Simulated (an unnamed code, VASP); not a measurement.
# Cross-check of AlP between VASP and the unnamed code

Wanted: the spread between two codes on one cell, functional and k mesh. The cell is taken from a series of runs on this material, whose earlier steps may have relaxed, scaled, displaced or heated it; both programs get it as it stands.

Main program and level: unnamed code; plane waves, with VASP 6.6.1 beside it; PBEsol.

**1. Starting point**

It takes space group F-43m (No. 216, cubic). The conventional cell has a = 5.463 Å, b = 5.463 Å, c = 5.463 Å, α = 90.00°, β = 90.00°, γ = 90.00°. Al has 4 P at 2.37 Å nearest. Nearest to P lie 4 Al at 2.37 Å. Farther neighbours are not listed.

**2. The unnamed code: dielectric response, PBEsol**

Unnamed-code runs on norm-conserving files, of PseudoDojo where its log says so.

The response to a field tests empty states and converges slowly with the mesh.

input.yaml

```yaml
crystal:
  lattice:
    - [0.0, 2.73175, 2.73175]
    - [2.73175, 0.0, 2.73175]
    - [2.73175, 2.73175, 0.0]
  atoms:
    - { symbol: Al, position: [0.0, 0.0, 0.0] }
    - { symbol: P, position: [0.25, 0.25, 0.25] }
kpoints:
  mp_grid: { grid: [7, 7, 7] }
scf:
  occupations: { method: fixed }
hamiltonian:
  xc: pbesol
  pseudopotentials: { kind: nc }
dielectric: {}
```

Launch:

```console
$ dft run input.yaml --threads 4 --pin off --max-ram 8192MiB --backend cpu --events-out ev --progress --plain --runs-dir out
```

Numbers of over 12 decimals in the logs are rounded to 6 here.

Output:

```text
Engine: dft, x86_64-unknown-linux-gnu
Pseudopotentials: kind: nc
Pseudopotential: Al, nc, valence charge 3, recommended cutoff 544.227725 eV (normal), Al.nc.paw (PseudoDojo's, or run here from an input of PseudoDojo's: the run reads no file of this project's for it)
Pseudopotential: P, nc, valence charge 5, recommended cutoff 598.650497 eV (normal), P.nc.paw (PseudoDojo's, or run here from an input of PseudoDojo's: the run reads no file of this project's for it)
Functional definition: PBEsol
  exchange = pbesol_x
  correlation = pbesol_c
Crystal: 2 atoms, lattice volume = 40.771 Å³
Basis set: ecut = 598.650497 eV, 1363 PW (Γ), exchange–correlation on 64×64×64 points (8 copies of the dense FFT grid, shifted against one another)
Bands: 8, of which v1, the nominal top of the filled ones, is band 4 counted from 1 (3 counted from 0)
Symmetry: 24 space group operations
k-points: 64 of 343 (irreducible under 4 space group operations, time reversal used)
Non-local potential: Al, projectors of the file, l = 0: 2, l = 1: 2, l = 2: 2
Non-local potential: P, projectors of the file, l = 0: 2, l = 1: 2, l = 2: 2
Initial density: superposition of atomic densities (chi_scale 0.1, normalization cell, long waves kept (reshape's long-wave potential 0.00 eV rms))
Initial wavefunctions: pseudopotential atomic-orbital guess
Functional: x = pbesol(κ = 0.804, μ = 0.123457), c = pbesol(β = 0.046)
SCF iter   1: F=—  HF=-252.908318 eV  |F-HF|=—  |Δ(HF+E_count)|=         —  Δρ=4.41e-2  dr2=1.00e0  ethr=3.10e-3  ⟨swp⟩=5.3  Hψ=3760  notcnv=0  defer=115
preconditioner: auto → none  [insulator: Δε(μ)=2.197 eV  Ē_g=10.179 eV  n_scr=8 (ndim 8)  ℏωp=16.4 eV  f_vac=0.000  ε∞_Penn≈3.6]
SCF iter   2: F=—  HF=-252.626720 eV  |F-HF|=—  |Δ(HF+E_count)|=   2.82e-1  Δρ=1.78e-2  dr2=8.89e-2  ethr=3.10e-3  ⟨swp⟩=3.6  Hψ=1497  notcnv=0  defer=114
SCF iter   3: F=—  HF=-252.611858 eV  |F-HF|=—  |Δ(HF+E_count)|=   1.49e-2  Δρ=5.84e-3  dr2=1.01e-2  ethr=1.11e-3  ⟨swp⟩=1.0  Hψ=512  notcnv=0  defer=105
SCF iter   4: F=—  HF=-252.610656 eV  |F-HF|=—  |Δ(HF+E_count)|=   1.20e-3  Δρ=4.70e-4  dr2=7.38e-5  ethr=1.26e-4  ⟨swp⟩=2.6  Hψ=703  notcnv=0  defer=121
SCF iter   5: F=—  HF=-252.610674 eV  |F-HF|=—  |Δ(HF+E_count)|=   1.77e-5  Δρ=4.22e-5  dr2=7.88e-7  ethr=9.22e-7  ⟨swp⟩=2.4  Hψ=787  notcnv=0  defer=110
SCF iter   6: F=—  HF=-252.610674 eV  |F-HF|=—  |Δ(HF+E_count)|=   2.49e-7  Δρ=1.39e-5  dr2=4.07e-8  ethr=9.85e-9  ⟨swp⟩=2.4  Hψ=760  notcnv=0  defer=3
SCF iter   7: F=—  HF=-252.610674 eV  |F-HF|=—  |Δ(HF+E_count)|=   1.02e-8  Δρ=1.10e-6  dr2=3.23e-10  ethr=5.09e-10  ⟨swp⟩=2.1  Hψ=756  notcnv=0  defer=3
SCF iter   8: F=-252.610674 eV  HF=-252.610674 eV  |F-HF|=3.21e-12  |Δ(HF+E_count)|=  2.53e-10  Δρ=1.75e-7  dr2=8.02e-12  ethr=1.25e-12  ⟨swp⟩=4.6  Hψ=2917  notcnv=0
SCF 1 converged in 8 iterations: F = -252.610674 eV  dr2 = 8.02e-12
NSCF: frozen V_eff on 6 k-points
DFPT response loops at Γ: preconditioner auto → none (the input reference at scf.mixing.eps_inf says where Resta's filter doesn't serve); β = 0.50; Broyden in place of MSR1
── the response to a field inside a basis, on 8×8×8 k-points: an SCF that follows is theirs, and a resumed run solves both again ──
Bands: 5, of which v1, the nominal top of the filled ones, is band 4 counted from 1 (3 counted from 0)
k-points: 60 of 512 (irreducible under 6 space group operations, time reversal used)
Initial density: handed on by an earlier stage of this run
Initial wavefunctions: pseudopotential atomic-orbital guess (no wavefunctions were taken with the density)
Eigensolver: Dense (60 Hₖ)
SCF iter   1: F=—  HF=-252.613137 eV  |F-HF|=—  |Δ(HF+E_count)|=         —  Δρ=1.08e-4  dr2=8.35e-6  ethr=1.00e-1
preconditioner: auto → none  [insulator: Δε(μ)=1.643 eV  Ē_g=7.741 eV  n_scr=8 (ndim 8)  ℏωp=16.4 eV  f_vac=0.000  ε∞_Penn≈5.5]
SCF iter   2: F=—  HF=-252.613135 eV  |F-HF|=—  |Δ(HF+E_count)|=   2.40e-6  Δρ=3.02e-5  dr2=3.27e-7  ethr=1.04e-7
SCF iter   3: F=-252.613135 eV  HF=-252.613135 eV  |F-HF|=1.40e-8  |Δ(HF+E_count)|=   1.99e-8  Δρ=1.21e-5  dr2=4.82e-8  ethr=4.09e-9
SCF 1 converged in 3 iterations: F = -252.613135 eV  dr2 = 4.82e-8
DFPT response loops at Γ: mixed as the last ones told, above
SCF converged after 8 iterations
Free energy (F): -252.610674 eV
Harris-Foulkes:  -252.610674 eV  (|F-HF|=3.21e-12)
Internal energy: -252.610674 eV  (E = F + TS)
E sigma→0 (E₀):  -252.610674 eV
Fermi energy:    4.960252 eV
--- Per-component energies (eV) ---
  E_band       = 3.971928
  E_kinetic    = 92.028108
  E_local      = -87.420436  (includes V_loc(G=0)·N_el)
  E_nonlocal   = 40.238728
  E_hartree    = 24.753729
  E_xc         = -85.080666
  E_vxc        = -90.381930  (∫ρ·V_xc dr)
  E_ewald      = -237.130138
  E_smearing   = -0.000000  (= −TS)
  E_closure    = -0.000000  (closes the sum)
  Σ components = -252.610674   (vs F -252.610674, Δ=0.00e0)
--- Band table (eV; the first three rows and the last of 64) ---
  k-point 0: bands = ["-6.5602", "4.9603", "4.9603", "4.9603", "8.1172", "9.4551", "9.4551", "9.4551"]
  k-point 1: bands = ["-6.3352", "3.4396", "4.7711", "4.7711", "8.5365", "9.8053", "9.8053", "10.1850"]
  k-point 2: bands = ["-5.7177", "1.2268", "4.4345", "4.4345", "8.0566", "10.0146", "10.0146", "12.2542"]
  k-point 63: bands = ["-4.6775", "0.2654", "1.6847", "3.8348", "8.2103", "11.4610", "11.6075", "11.8767"]
--- Dielectric response (ions clamped): 3 representative field directions + reference, inside a basis on a mesh of 512 k-points (Σ response iterations 6) ---
  ε∞ (high-frequency dielectric tensor):
        8.293470     0.000000     0.000000
        0.000000     8.293470     0.000000
        0.000000     0.000000     8.293470
  Born effective charges Z* (e; rows j = field, columns β = displacement):
    site 0:
         2.20917    0.00000    0.00000
         0.00000    2.20917    0.00000
         0.00000    0.00000    2.20917
    site 1:
        -2.20917   -0.00000   -0.00000
        -0.00000   -2.20917   -0.00000
        -0.00000   -0.00000   -2.20917
  Z* charge neutrality: 5.586e-4 e pre-enforcement
  solved inside a basis spanned on kpoints, on 8×8×8 k-points, its susceptibility summed on 12×12×12: ε∞ is read to err by 2.4e-2, Z* by 7.7e-3 e (field_mesh: kpoints solves on kpoints); Z* is corrected for what the basis lacks
```

Run time: 30 s. Hardware: 4 threads of Intel Xeon at 2.50GHz (Skylake/Cascade Lake), shared host; peak memory 0.42 GiB.

Reading the cycles: dr2 is the Hartree energy of the density residual (eV), the measure of convergence; HF is the Harris–Foulkes estimate of the energy, which meets the free energy F at convergence.

[end of part 1 of 2]

[Lines on the potential files, build, host, timing and source positions are cut from VASP's logs without a mark.]

[Logs are printed without paths, hosts, clocks, repeated set-up lines and the standing remarks that a program may print on its own settings, such as how far it seeks lower states.]

[Hosts, paths, dates, database ids (printed as entryN), source tags and the programs' standing remarks are cut or masked in the printed files.]

[VASP runs that did not converge can be left out without a line of their own.]
